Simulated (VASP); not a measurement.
# MnSe (F-43m) in VASP: notebook

MnSe is run at these levels: PBE; tasks: single point.

All numbers are computed with VASP 6.6.1; they aren't measurements. Logs are shortened: lines on timing, memory, paths and dates and some standing lists are left out, and cuts for length are marked.

## 1. The cell of the first run

It takes space group F-43m (No. 216, cubic). The conventional cell has a = 5.975 Å, b = 5.975 Å, c = 5.975 Å, α = 90.00°, β = 90.00°, γ = 90.00°. Mn (site symmetry -43m) has 4 Se at 2.59 Å within 3.4 Å. Within 3.4 Å of Se (site symmetry -43m) lie 4 Mn at 2.59 Å.

## 2. Single point, PBE, collinear spin, ferromagnetic start

INCAR

```
ALGO = Fast
EDIFF = 1E-6
ENCUT = 520
GGA = PE
ISIF = 2
ISMEAR = 0
ISPIN = 2
LASPH = T
LCHARG = T
LELF = T
LMAXMIX = 4
LORBIT = 11
LREAL = F
LVHAR = T
LWAVE = F
MAGMOM = 4.74 0
NBANDS = 20
NELM = 150
PREC = Accurate
SIGMA = 0.1
```

KPOINTS

```
k-points
0
Gamma
  12 12 12
```

POSCAR

```
MnSe
1.0
    0.0000000000      2.9872660300      2.9872660300
    2.9872660300      0.0000000000      2.9872660300
    2.9872660300      2.9872660300      0.0000000000
Mn Se
1 1
Direct
    0.0000000000      0.0000000000      0.0000000000
    0.7500000000      0.7500000000      0.7500000000
```

Potentials or basis: VASP PAW PBE potentials, release 64 (Mn_pv, Se).

On the command line:

```console
> cat potpaw_PBE.64/Mn_pv/POTCAR potpaw_PBE.64/Se/POTCAR > POTCAR
> mpirun -np 1 vasp_std > vasp.out
```

OUTCAR:

```text
EDIFF = 1E-6
   ENCUT = 520
   GGA = PE
   ISIF = 2
   ISMEAR = 0
   ISPIN = 2
   LASPH = T
   LORBIT = 11
   LREAL = F
   NELM = 150
   PREC = Accurate

 ion  position               nearest neighbor table
   1  0.000  0.000  0.000-   2 2.59   2 2.59   2 2.59   2 2.59
   2  0.750  0.750  0.750-   1 2.59   1 2.59   1 2.59   1 2.59

  LATTYP: Found a face centered cubic cell.
 ALAT       =     5.9745320600

  Lattice vectors:

 A1 = (   0.0000000000,   2.9872660300,   2.9872660300)
 A2 = (   2.9872660300,   0.0000000000,   2.9872660300)
 A3 = (   2.9872660300,   2.9872660300,   0.0000000000)

Analysis of symmetry for initial positions (statically):
=====================================================================
 Subroutine PRICEL returns:
 Original cell was already a primitive cell.

 Routine SETGRP: Setting up the symmetry group for a
 face centered cubic supercell.

 Subroutine GETGRP returns: Found 24 space group operations
 (whereof 24 operations were pure point group operations)
 out of a pool of 48 trial point group operations.

The static configuration has the point symmetry T_d .

Analysis of symmetry for dynamics (positions and initial velocities):
=====================================================================
 Subroutine PRICEL returns:
 Original cell was already a primitive cell.

 Routine SETGRP: Setting up the symmetry group for a
 face centered cubic supercell.

 Subroutine GETGRP returns: Found 24 space group operations
 (whereof 24 operations were pure point group operations)
 out of a pool of 48 trial point group operations.

The dynamic configuration has the point symmetry T_d .

Analysis of structural, dynamic, and magnetic symmetry:
=====================================================================
 Subroutine PRICEL returns:
 Original cell was already a primitive cell.

 Routine SETGRP: Setting up the symmetry group for a
 face centered cubic supercell.

 Subroutine GETGRP returns: Found 24 space group operations
 (whereof 24 operations were pure point group operations)
 out of a pool of 48 trial point group operations.

The overall configuration has the point symmetry T_d .

 Subroutine INISYM returns: Found 24 space group operations
 (whereof 24 operations are pure point group operations),
 and found     1 'primitive' translations

[... 111 lines left out ...]
   IALGO  =     68    algorithm
   IMIX   =      4    mixing-type and parameters
     AMIX     =   0.40;   BMIX     =  1.00
     AMIX_MAG =   1.60;   BMIX_MAG =  1.00
  volume/ion in A,a.u.               =      26.66       179.89
  Fermi-wavevector in a.u.,A,eV,Ry     =   1.160670  2.193348 18.329158  1.347155
  Thomas-Fermi vector in A             =   2.297250
   LORBIT       =     11    0 simple, 1 ext, 2 COOP (PROOUT), +10 PAW based schemes
   GGA     = PE    functional components
   LHFCALC =     F    Hartree Fock is set to
   AEXX    =    0.0000 exact exchange contribution
   IVDW    =     0    specifies the selected vdW correction
   LEPSILON=     F    determine dielectric tensor
   LRPA    =     F    only Hartree local field effects (RPA)
 spin polarized calculation
 RMM-DIIS sequential band-by-band and
 Gauss-broadening in eV      SIGMA  =   0.10
  energy-cutoff  :      520.00
  volume of cell :       53.32
 maximum number of plane-waves:      1459
   NGX = 15   NGY = 15   NGZ = 15

 number of electron      18.9999986 magnetization       4.9940667

 Free energy of the ion-electron system (eV)
  ---------------------------------------------------
  ext. energy  EPLUGINS =         0.00000000
  ---------------------------------------------------
  free energy    TOTEN  =       -13.19283636 eV

  energy without entropy =      -13.19203109  energy(sigma->0) =      -13.19243373

 E-fermi :   3.2704     XC(G=0):  -8.7731

 val. band max:        3.2683015311   @ k =   0.0000   0.0000   0.0000
 cond. band min:       3.3874289062   @ k =  -0.2500   0.5000   0.2500
 fundamental gap:      0.1191273751
 Fermi energy:         3.2704361232

 spin component 1

 k-point     1 :       0.0000    0.0000    0.0000
  band No.  band energies     occupation
      1     -47.7316      1.00000
      2     -47.7316      1.00000
      3     -47.7316      1.00000
      4     -10.3677      1.00000
      5      -1.2840      1.00000
      6      -1.2840      1.00000
[... 541 lines left out ...]
     19      14.3520      0.00000
     20      16.2876      0.00000

 [... further k-points ...]

 spin component 2

 k-point     1 :       0.0000    0.0000    0.0000
  band No.  band energies     occupation
      1     -43.0756      1.00000
      2     -43.0756      1.00000
      3     -43.0756      1.00000
      4     -10.1445      1.00000
      5       0.4623      1.00000
      6       0.4623      1.00000
[... 541 lines left out ...]
     19      15.1101      0.00000
     20      17.0689      0.00000

 [... further k-points ...]

------------------------ aborting loop because EDIFF is reached ----------------------------------------

  FORCE on cell =-STRESS in cart. coord.  units (eV):
  Direction    XX          YY          ZZ          XY          YZ          ZX
  --------------------------------------------------------------------------------------
  -------------------------------------------------------------------------------------
  Total       -0.2909622     -0.2909622     -0.2909622     -0.0000000     -0.0000000     -0.0000000
  in kB       -8.7437052     -8.7437052     -8.7437052     -0.0000000     -0.0000000     -0.0000000
  external PRESSURE =      -8.7437052 kB  Pullay stress =       0.0000000 kB

 VOLUME and BASIS-vectors are now :
 -----------------------------------------------------------------------------
  energy-cutoff  :      520.00
  volume of cell :       53.32
      direct lattice vectors                 reciprocal lattice vectors
     0.000000000  2.987266030  2.987266030    -0.167377125  0.167377125  0.167377125
     2.987266030  0.000000000  2.987266030     0.167377125 -0.167377125  0.167377125
     2.987266030  2.987266030  0.000000000     0.167377125  0.167377125 -0.167377125

 POSITION                                       TOTAL-FORCE (eV/Angst)
 -----------------------------------------------------------------------------------
      0.00000      0.00000      0.00000        -0.000000     -0.000000     -0.000000
      4.48090      4.48090      4.48090         0.000000      0.000000      0.000000
 -----------------------------------------------------------------------------------
    total drift:                               -0.000000     -0.000000     -0.000000

  FREE ENERGIE OF THE ION-ELECTRON SYSTEM (eV)
  ---------------------------------------------------
  free  energy   TOTEN  =       -13.1928363604 eV

  energy  without entropy=      -13.1920310934  energy(sigma->0) =      -13.19243373

 total charge

# of ion       s       p       d       tot
------------------------------------------
    1        0.256   6.179   4.880  11.315
    2        1.433   2.432   0.024   3.889
--------------------------------------------------
tot          1.689   8.611   4.904  15.204

 magnetization (x)

# of ion       s       p       d       tot
------------------------------------------
    1        0.054   0.060   4.282   4.396
    2        0.011   0.062   0.016   0.090
--------------------------------------------------
tot          0.066   0.122   4.298   4.486
```

OSZICAR:

```text
N       E                     dE             d eps       ncg     rms          rms(c)
DAV:   1     0.140448437404E+03    0.14045E+03   -0.10039E+04  6000   0.892E+02
DAV:   2    -0.665859890748E+01   -0.14711E+03   -0.13854E+03  6032   0.255E+02
DAV:   3    -0.141115172266E+02   -0.74529E+01   -0.73831E+01  6668   0.630E+01
DAV:   4    -0.142009318363E+02   -0.89415E-01   -0.89381E-01  6536   0.703E+00
DAV:   5    -0.142022602923E+02   -0.13285E-02   -0.13284E-02  6432   0.891E-01    0.851E+00
RMM:   6    -0.131561027420E+02    0.10462E+01   -0.32003E+00  6524   0.128E+01    0.820E+00
RMM:   7    -0.131835341235E+02   -0.27431E-01   -0.24498E-01  6541   0.332E+00    0.480E+00
RMM:   8    -0.131929703769E+02   -0.94363E-02   -0.44157E-02  6634   0.153E+00    0.226E+00
RMM:   9    -0.131922237681E+02    0.74661E-03   -0.13326E-02  6547   0.946E-01    0.303E-01
RMM:  10    -0.131925531342E+02   -0.32937E-03   -0.28149E-03  6586   0.411E-01    0.215E-01
RMM:  11    -0.131927548433E+02   -0.20171E-03   -0.75942E-04  6464   0.236E-01    0.904E-02
RMM:  12    -0.131927851354E+02   -0.30292E-04   -0.14403E-04  6793   0.110E-01    0.548E-02
RMM:  13    -0.131928222212E+02   -0.37086E-04   -0.47806E-05  6700   0.618E-02    0.249E-02
RMM:  14    -0.131928358234E+02   -0.13602E-04   -0.14836E-05  6863   0.323E-02    0.567E-03
RMM:  15    -0.131928363604E+02   -0.53701E-06   -0.23775E-06  5590   0.120E-02
   1 F= -.13192836E+02 E0= -.13192434E+02  d E =-.805267E-03  mag=     4.9940
```

stdout:

```text
POSCAR found type information on POSCAR MnSe
 POSCAR found :  2 types and       2 ions
 scaLAPACK will be used
 LDA part: xc-table for (Slater+PW92), standard interpolation
 POSCAR, INCAR and KPOINTS ok, starting setup
 FFT: planning ... GRIDC
 FFT: planning ... GRID_SOFT
 FFT: planning ... GRID
 WAVECAR not read
 entering main loop
```

Run time: 75 s. Hardware: 1 thread of Intel Xeon Platinum 8375C at 2.90GHz (Ice Lake), shared host; peak memory 0.28 GiB.

What came out:

* Free energy: -13.1928 eV
* Pressure: -0.9 GPa
* Band gap on the k mesh: 0.12 eV (least direct gap 0.34 eV)
* Net moment: 4.99 μB per cell
* Site moments: Mn +4.40; Se +0.09 μB
* Valence electrons inside the program's atomic spheres: Mn 11.31; Se 3.89

Caveat: a cell with one magnetic atom can't hold antiferromagnetic order, which such compounds often take. A k mesh can miss the band edges.

## 3. Single point, PBE, collinear spin, ferromagnetic start

This run uses another cell than the first one, of 26.12 Å³/atom.

INCAR

```
SYSTEM = MnSe
PREC = Accurate
ENCUT = 520
EDIFF = 1E-6
ISMEAR = 0
SIGMA = 0.1
LREAL = .FALSE.
LASPH = .TRUE.
NELM = 150
ALGO = Normal
ISIF = 2
LWAVE = .FALSE.
LCHARG = .FALSE.
ISPIN = 2
MAGMOM = 4.61 0
LORBIT = 11
LMAXMIX = 4
GGA = PE
NBANDS = 20
```

KPOINTS

```
regular mesh
0
G
  12 12 12
  0 0 0
```

POSCAR

```
MnSe
1.0
    0.0000000000      2.9669441944      2.9669441944
    2.9669441944      0.0000000000      2.9669441944
    2.9669441944      2.9669441944      0.0000000000
Mn Se
1 1
Direct
    0.0000000000      0.0000000000      0.0000000000
    0.7500000000      0.7500000000      0.7500000000
```

Potentials or basis: VASP PAW PBE potentials, release 64 (Mn_pv, Se).

On the command line:

```console
> cat potpaw_PBE.64/Mn_pv/POTCAR potpaw_PBE.64/Se/POTCAR > POTCAR
> mpirun -np 1 vasp_std > vasp.out
```

It took 70 s on 1 thread of Intel Xeon Platinum 8488C (Sapphire Rapids), shared host; peak memory 0.28 GiB.

The run converged. Its results:

| Item | Value |
| --- | --- |
| Free energy | -13.1954 eV |
| Pressure | 0.1 GPa |
| Band gap on the k mesh | 0.02 eV (least direct gap 0.35 eV) |
| Net moment | 4.98 μB per cell |
| Site moments | Mn +4.38; Se +0.09 μB |
| Valence electrons inside the program's atomic spheres | Mn 11.33; Se 3.90 |

Levels at points of the mesh, in eV from the valence-band top:
Spin up:
```csv
k point,band 10,band 11,band 12,band 13,band 14,band 15
"(0.00, 0.00, 0.00)",0.00,0.00,0.00,0.35,5.21,5.21
"(0.50, 0.00, 0.00)",-3.20,-0.96,-0.96,2.20,5.68,5.68
"(0.50, 0.50, 0.00)",-3.02,-2.31,-2.31,2.27,3.61,8.73
```
Spin down:
```
           k point  band 4  band 5  band 6  band 7  band 8  band 9  band 10  band 11
(0.00, 0.00, 0.00)  -13.56   -2.92   -2.92   -2.92    0.65    0.65     1.38     2.64
(0.50, 0.00, 0.00)  -13.06   -4.82   -2.89   -2.89    0.67    0.74     0.74     1.75
(0.50, 0.50, 0.00)  -12.90   -4.74   -3.05   -3.05    0.03    0.63     0.95     1.04
```

Caveat: the smearing spreads over this small gap; a cell with one magnetic atom can't hold antiferromagnetic order, which such compounds often take.

The gap in the log of VASP goes by the Fermi energy; the results here count the filled bands.